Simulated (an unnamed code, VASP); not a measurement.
# CoSi2: VASP beside the unnamed code

Aim: how closely do two programs agree when they are given the same cell, functional and k mesh? The cell is taken from a series of runs on this material, whose earlier steps may have relaxed, scaled, displaced or heated it; both programs get it as it stands.

Method: plane waves, with VASP 6.6.1 beside it; PBE, in the unnamed code.

## Step 1: Starting point

It takes space group Fm-3m (No. 225, cubic). The conventional cell has a = 5.360 Å, b = 5.360 Å, c = 5.360 Å, α = 90.00°, β = 90.00°, γ = 90.00°. Co has 8 Si at 2.32 Å nearest. Nearest to Si lie 4 Co at 2.32 Å. Farther neighbours are not listed.

As a file:

```cif
data_structure
_symmetry_space_group_name_H-M 'P 1'
_symmetry_Int_Tables_number 1
_cell_length_a 3.7898
_cell_length_b 3.7898
_cell_length_c 3.7898
_cell_angle_alpha 60.000
_cell_angle_beta 60.000
_cell_angle_gamma 60.000
_cell_volume 38.49
loop_
_atom_site_label
_atom_site_type_symbol
_atom_site_fract_x
_atom_site_fract_y
_atom_site_fract_z
_atom_site_occupancy
Co1 Co 0.00000 0.00000 0.00000 1
Si2 Si 0.25000 0.25000 0.25000 1
Si3 Si 0.75000 0.75000 0.75000 1
```

## Step 2: unnamed code: zone-centre phonons, PBE

The unnamed code runs on its default PAW (the set named soft_2) files.

Second derivatives magnify differences that forces hide, and they need a tight electronic threshold.

Contents of input.yaml:

```yaml
crystal:
  lattice:
    - [0.0, 2.6798236633, 2.6798236633]
    - [2.6798236633, 0.0, 2.6798236633]
    - [2.6798236633, 2.6798236633, 0.0]
  atoms:
    - { symbol: Co, position: [0.0, 0.0, 0.0] }
    - { symbol: Si, position: [0.25, 0.25, 0.25] }
    - { symbol: Si, position: [0.75, 0.75, 0.75] }
kpoints:
  mp_grid: { grid: [6, 6, 6] }
hamiltonian:
  xc: pbe
scf:
  occupations: { method: methfessel_paxton, width: 0.2 }
output:
  eigenvalues: true
phonons:
  method: dfpt
  qmesh: [2, 2, 2]
  temperatures: { t_max: 1000, t_step: 50 }
  qpath:
    path:
      - [[0.0, 0.0, 0.0], [0.5, 0.0, 0.5], [0.625, 0.25, 0.625]]
      - [[0.375, 0.375, 0.75], [0.0, 0.0, 0.0], [0.5, 0.5, 0.5], [0.5, 0.25, 0.75], [0.5, 0.0, 0.5]]
    npoints: 10
  electrical_resistivity:
    mesh: [8, 8, 8]
    temperatures: [20.0, 50.0, 80.0, 100.0, 150.0, 200.0, 273.0, 300.0, 400.0, 500.0, 600.0, 800.0]
  superconductivity: { mesh: [8, 8, 8], eliashberg_equations: false }
  electron_occupations: "off"
```

On the command line:

```bash
> dft run input.yaml --threads 8 --pin off --max-ram 16384MiB --backend cpu --events-out ev --progress --plain --runs-dir out
```

Numbers of over 12 decimals in the logs are rounded to 6 here.

Log:

```text
Engine: dft, aarch64-unknown-linux-gnu
Pseudopotentials: kind: paw
Pseudopotential: Co, paw, valence charge 17, recommended cutoff 420 eV (normal), Co.paw
Pseudopotential: Si, paw, valence charge 4, recommended cutoff 420 eV (normal), Si.paw
Functional definition: PBE
  parameter kappa = 0.804
  parameter beta = 0.066725
  exchange = pbe_x(kappa = kappa, mu = beta*pi^2/3)
  correlation = pbe_c(beta = beta)
Crystal: 3 atoms, lattice volume = 38.490 Å³
Basis set: ecut = 420 eV, 749 PW (Γ), exchange–correlation on 54×54×54 points (8 copies of the dense FFT grid, shifted against one another)
Bands: 17, of which v1, the nominal top of the filled ones, is band 13 counted from 1 (12 counted from 0)
Symmetry: 48 space group operations
k-points: 16 of 216
Non-local potential: Co, projectors of the file, l = 0: 3, l = 1: 2, l = 2: 3, l = 3: 1
Non-local potential: Si, projectors of the file, l = 0: 2, l = 1: 2, l = 2: 2
PAW form: soft (Blöchl's): semilocal exchange-correlation on the pseudo side does not see the compensation charge
PAW one-centre angular grid: Co, 590 points (default); XC on 64 Gauss nodes
PAW one-centre angular grid: Si, 110 points (default); XC on 64 Gauss nodes
Initial density: superposition of atomic densities (neutral atoms: chi_scale 0, normalization atom), corrected by the library's trained network
Initial wavefunctions: pseudopotential atomic-orbital guess
Functional: x = pbe(κ = 0.804, μ = 0.219515), c = pbe(β = 0.066725)
SCF iter   1: F=—  HF=-6399.168845 eV  |F-HF|=—  |Δ(HF+E_count)|=         —  Δρ=5.17e-3  dr2=1.12e-2  ethr=1.77e-3  ⟨swp⟩=4.9  Hψ=1352  notcnv=0
preconditioner: auto → none  [insulator: Δε(μ)=0.344 eV  Ē_g=8.126 eV  σ=0.200 eV  W_gap=0.59  n_scr=14 (ndim 8)  ℏωp=24.7 eV  f_vac=0.002  D(μ)=1.39/eV (n_scr^D=14)  ε∞_Penn≈10.2]
SCF iter   2: F=—  HF=-6399.168403 eV  |F-HF|=—  |Δ(HF+E_count)|=   4.42e-4  S|Δr|=    0.00e0  Δρ=2.60e-3  dr2=2.68e-3  ethr=4.48e-5  ⟨swp⟩=1.6  Hψ=414  notcnv=0
SCF iter   3: F=—  HF=-6399.168410 eV  |F-HF|=—  |Δ(HF+E_count)|=   6.80e-6  S|Δr|=    0.00e0  Δρ=9.65e-4  dr2=2.20e-4  ethr=1.07e-5  ⟨swp⟩=2.5  Hψ=378  notcnv=0
SCF iter   4: F=—  HF=-6399.168393 eV  |F-HF|=—  |Δ(HF+E_count)|=   1.66e-5  S|Δr|=    0.00e0  Δρ=1.62e-4  dr2=7.94e-6  ethr=8.79e-7  ⟨swp⟩=1.5  Hψ=311  notcnv=0
SCF iter   5: F=—  HF=-6399.168389 eV  |F-HF|=—  |Δ(HF+E_count)|=   4.26e-6  S|Δr|=    0.00e0  Δρ=3.82e-5  dr2=3.89e-7  ethr=3.18e-8  ⟨swp⟩=2.1  Hψ=383  notcnv=0
SCF iter   6: F=—  HF=-6399.168388 eV  |F-HF|=—  |Δ(HF+E_count)|=   5.47e-7  S|Δr|=    0.00e0  Δρ=1.72e-5  dr2=7.09e-8  ethr=1.55e-9  ⟨swp⟩=1.0  Hψ=269  notcnv=0
SCF iter   7: F=—  HF=-6399.168388 eV  |F-HF|=—  |Δ(HF+E_count)|=   5.54e-9  S|Δr|=    0.00e0  Δρ=3.29e-6  dr2=2.77e-9  ethr=2.84e-10  ⟨swp⟩=1.1  Hψ=277  notcnv=0
SCF iter   8: F=—  HF=-6399.168388 eV  |F-HF|=—  |Δ(HF+E_count)|=  1.80e-10  S|Δr|=    0.00e0  Δρ=2.65e-7  dr2=1.75e-11  ethr=1.11e-11  ⟨swp⟩=2.0  Hψ=341  notcnv=0
SCF iter   9: F=-6399.168388 eV  HF=-6399.168388 eV  |F-HF|=0.00e0  |Δ(HF+E_count)|=  9.09e-13  S|Δr|=    0.00e0  Δρ=4.19e-8  dr2=4.49e-13  ethr=1.00e-12  ⟨swp⟩=6.2  Hψ=1107  notcnv=0
SCF 1 converged in 9 iterations: F = -6399.168388 eV  dr2 = 4.49e-13
  greatest PAW one-centre occupation: 1.000 electrons in one spin orbital (limit 2), on the Co atom at site 0 (counted from 0), in its partial waves of l = 0
phonons: the bands overlap, so this run is a metal and interpolates without the dipole-dipole term. If the crystal is really an insulator or semiconductor, its LO-TO splitting is missing
NSCF: frozen V_eff on 16 k-points
NSCF: frozen V_eff on 30 k-points
DFPT response loops at q = (0, 0, 0) (fractional): preconditioner auto → Kerker (q_TF=auto, 2.539 Å⁻¹) (partly filled bands, converged f_vac=0.000); β = 1.00, the filter's whole step (`scf.mixing.beta` (0.50) is not read by the response loops under this deck's `scf.mixing.preconditioner`; to damp them name `kerker` or `kerker_dos`, under which they read `scf.mixing.beta`, and type it under 1.00, their step now; both keys bind the ground state too); Broyden in place of MSR1
NSCF: frozen V_eff on 136 k-points
DFPT response loops at q = (0, 0, -0.5) (fractional): mixed as the last ones told, above
NSCF: frozen V_eff on 92 k-points
DFPT response loops at q = (0, -0.5, -0.5) (fractional): mixed as the last ones told, above
SCF iter   1: F=—  HF=-6399.168845 eV  |F-HF|=—  |Δ(HF+E_count)|=         —  Δρ=5.17e-3  dr2=1.12e-2  ethr=1.77e-3  ⟨swp⟩=4.9  Hψ=1352  notcnv=0
SCF iter   2: F=—  HF=-6399.168403 eV  |F-HF|=—  |Δ(HF+E_count)|=   4.42e-4  S|Δr|=    0.00e0  Δρ=2.60e-3  dr2=2.68e-3  ethr=4.48e-5  ⟨swp⟩=1.6  Hψ=414  notcnv=0
SCF iter   3: F=—  HF=-6399.168410 eV  |F-HF|=—  |Δ(HF+E_count)|=   6.80e-6  S|Δr|=    0.00e0  Δρ=9.65e-4  dr2=2.20e-4  ethr=1.07e-5  ⟨swp⟩=2.5  Hψ=378  notcnv=0
[...]
--- Phonons (Γ-DFPT): 2 representative perturbations + reference (Σ response iterations 8) ---
  ASR residual: 3.439e-5 → 0.000e0 eV/Å²; symmetrization residual: 6.475e-8 eV/Å²
  ASR residual per site (eV/Å²): 3.44e-5 4.90e-7 4.90e-7
  Γ frequencies (cm⁻¹): 0.00 0.00 0.00 322.27 322.27 322.27 328.96 328.96 328.96
--- Phonons (arbitrary-q DFPT): 3 irreducible q on the 2×2×2 mesh ---
  q = [0.0000, 0.0000, 0.0000] (star 1, of the zone-centre solve; hermiticity 1.13e-8, symmetrization 7.88e-13): -0.00 0.00 0.00 322.27 322.27 322.27 328.96 328.96 328.96
[...]
50.00     2.2948e-1              no     2.2948e-1     2.2948e-1     2.2948e-1       3.2277e-1         3.2119e-1
     80.00     9.5301e-1              no     9.5301e-1     9.5301e-1     9.5301e-1        1.1831e0          1.1217e0
    100.00      1.6862e0              no      1.6862e0      1.6862e0      1.6862e0        1.9857e0          1.8821e0
    150.00      4.0195e0              no      4.0195e0      4.0195e0      4.0195e0        4.3704e0          4.2675e0
    200.00      6.5699e0              no      6.5699e0      6.5699e0      6.5699e0        6.8929e0          6.8831e0
    273.00      1.0225e1              no      1.0226e1      1.0226e1      1.0225e1        1.0520e1          1.0649e1
    300.00      1.1540e1              no      1.1540e1      1.1540e1      1.1540e1        1.1836e1          1.2006e1
    400.00      1.6273e1              no      1.6273e1      1.6273e1      1.6273e1        1.6613e1          1.6898e1
    500.00      2.0871e1              no      2.0871e1      2.0871e1      2.0871e1        2.1299e1          2.1653e1
    600.00      2.5396e1              no      2.5396e1      2.5396e1      2.5396e1        2.5943e1          2.6334e1
    800.00      3.4349e1              no      3.4349e1      3.4349e1      3.4349e1        3.5248e1          3.5590e1
  mean free path at 20 K (of a tensor a third of its trace): 23624 nm by what each carries, 22482 by the Fermi surface alone
  Hall coefficient in a weak field at 20 K (a third of the trace): 2.081e-10 m³/C (how far it moves between the two finest meshes is not known); by each state's relaxation time: 1.367e-10 m³/C; by a constant relaxation time: 2.281e-10 m³/C
  mean free path at 50 K (of a tensor a third of its trace): 476 nm by what each carries, 419 by the Fermi surface alone
  Hall coefficient in a weak field at 50 K (a third of the trace): 2.187e-10 m³/C (how far it moves between the two finest meshes is not known); by each state's relaxation time: 1.897e-10 m³/C; by a constant relaxation time: 2.280e-10 m³/C
  mean free path at 80 K (of a tensor a third of its trace): 116 nm by what each carries, 101 by the Fermi surface alone
  Hall coefficient in a weak field at 80 K (a third of the trace): 2.261e-10 m³/C (how far it moves between the two finest meshes is not known); by each state's relaxation time: 2.014e-10 m³/C; by a constant relaxation time: 2.280e-10 m³/C
  mean free path at 100 K (of a tensor a third of its trace): 65.1 nm by what each carries, 57.0 by the Fermi surface alone
  Hall coefficient in a weak field at 100 K (a third of the trace): 2.257e-10 m³/C (how far it moves between the two finest meshes is not known); by each state's relaxation time: 2.044e-10 m³/C; by a constant relaxation time: 2.278e-10 m³/C
  mean free path at 150 K (of a tensor a third of its trace): 26.5 nm by what each carries, 23.9 by the Fermi surface alone
  Hall coefficient in a weak field at 150 K (a third of the trace): 2.193e-10 m³/C (how far it moves between the two finest meshes is not known); by each state's relaxation time: 2.037e-10 m³/C; by a constant relaxation time: 2.276e-10 m³/C
  mean free path at 200 K (of a tensor a third of its trace): 15.8 nm by what each carries, 14.6 by the Fermi surface alone
  Hall coefficient in a weak field at 200 K (a third of the trace): 2.140e-10 m³/C (how far it moves between the two finest meshes is not known); by each state's relaxation time: 2.007e-10 m³/C; by a constant relaxation time: 2.275e-10 m³/C
  mean free path at 273 K (of a tensor a third of its trace): 10.0 nm by what each carries, 9.40 by the Fermi surface alone
  Hall coefficient in a weak field at 273 K (a third of the trace): 2.104e-10 m³/C (how far it moves between the two finest meshes is not known); by each state's relaxation time: 1.984e-10 m³/C; by a constant relaxation time: 2.276e-10 m³/C
  mean free path at 300 K (of a tensor a third of its trace): 8.88 nm by what each carries, 8.33 by the Fermi surface alone
  Hall coefficient in a weak field at 300 K (a third of the trace): 2.099e-10 m³/C (how far it moves between the two finest meshes is not known); by each state's relaxation time: 1.981e-10 m³/C; by a constant relaxation time: 2.278e-10 m³/C
  mean free path at 400 K (of a tensor a third of its trace): 6.29 nm by what each carries, 5.90 by the Fermi surface alone
  Hall coefficient in a weak field at 400 K (a third of the trace): 2.098e-10 m³/C (how far it moves between the two finest meshes is not known); by each state's relaxation time: 1.984e-10 m³/C; by a constant relaxation time: 2.284e-10 m³/C
  mean free path at 500 K (of a tensor a third of its trace): 4.92 nm by what each carries, 4.60 by the Fermi surface alone
  Hall coefficient in a weak field at 500 K (a third of the trace): 2.112e-10 m³/C (how far it moves between the two finest meshes is not known); by each state's relaxation time: 2.000e-10 m³/C; by a constant relaxation time: 2.292e-10 m³/C
  mean free path at 600 K (of a tensor a third of its trace): 4.06 nm by what each carries, 3.78 by the Fermi surface alone
  Hall coefficient in a weak field at 600 K (a third of the trace): 2.134e-10 m³/C (how far it moves between the two finest meshes is not known); by each state's relaxation time: 2.022e-10 m³/C; by a constant relaxation time: 2.302e-10 m³/C
  mean free path at 800 K (of a tensor a third of its trace): 3.04 nm by what each carries, 2.80 by the Fermi surface alone
  Hall coefficient in a weak field at 800 K (a third of the trace): 2.191e-10 m³/C (how far it moves between the two finest meshes is not known); by each state's relaxation time: 2.076e-10 m³/C; by a constant relaxation time: 2.320e-10 m³/C
  the resistivity times a path that all electrons share, by the Fermi surface of the deck's mesh alone (a third of the trace): 9.607e-16 Ω·m²
  not converged in the mesh (λ; λ_tr; the resistivity at 20 K by 44.93 %; the resistivity at 50 K by 25.43 %; the resistivity at 80 K by 21.85 %; the resistivity at 100 K by 19.88 %; the resistivity at 150 K by 16.46 %; the resistivity at 200 K by 14.69 %; the resistivity at 273 K by 13.48 %; the resistivity at 300 K by 13.23 %; the resistivity at 400 K by 12.72 %; the resistivity at 500 K by 12.51 %; the resistivity [...]
  vibrations of 8 cells: unjudged by the run; compare a larger repeat
  the changes of the potential over all sites missed a rigid shift's by 0.00 % (the site terms' by 0.01 %)
  between the force constants' wavevectors the phonons are obtained by Fourier interpolation alone: phonons.electron_occupations is off
[the section on superconductivity is kept apart]
```

Elapsed: 9.7 s, on 8 threads of Arm Neoverse V2, shared host; peak memory 0.63 GiB.

[end of part 1 of 2]

[Lines on the potential files, build, host, timing and source positions are cut from VASP's logs without a mark.]

[Logs are printed without paths, hosts, clocks, repeated set-up lines and the standing remarks that a program may print on its own settings, such as how far it seeks lower states.]

[Hosts, paths, dates, database ids (printed as entryN), source tags and the programs' standing remarks are cut or masked in the printed files.]

[VASP runs that did not converge can be left out without a line of their own.]
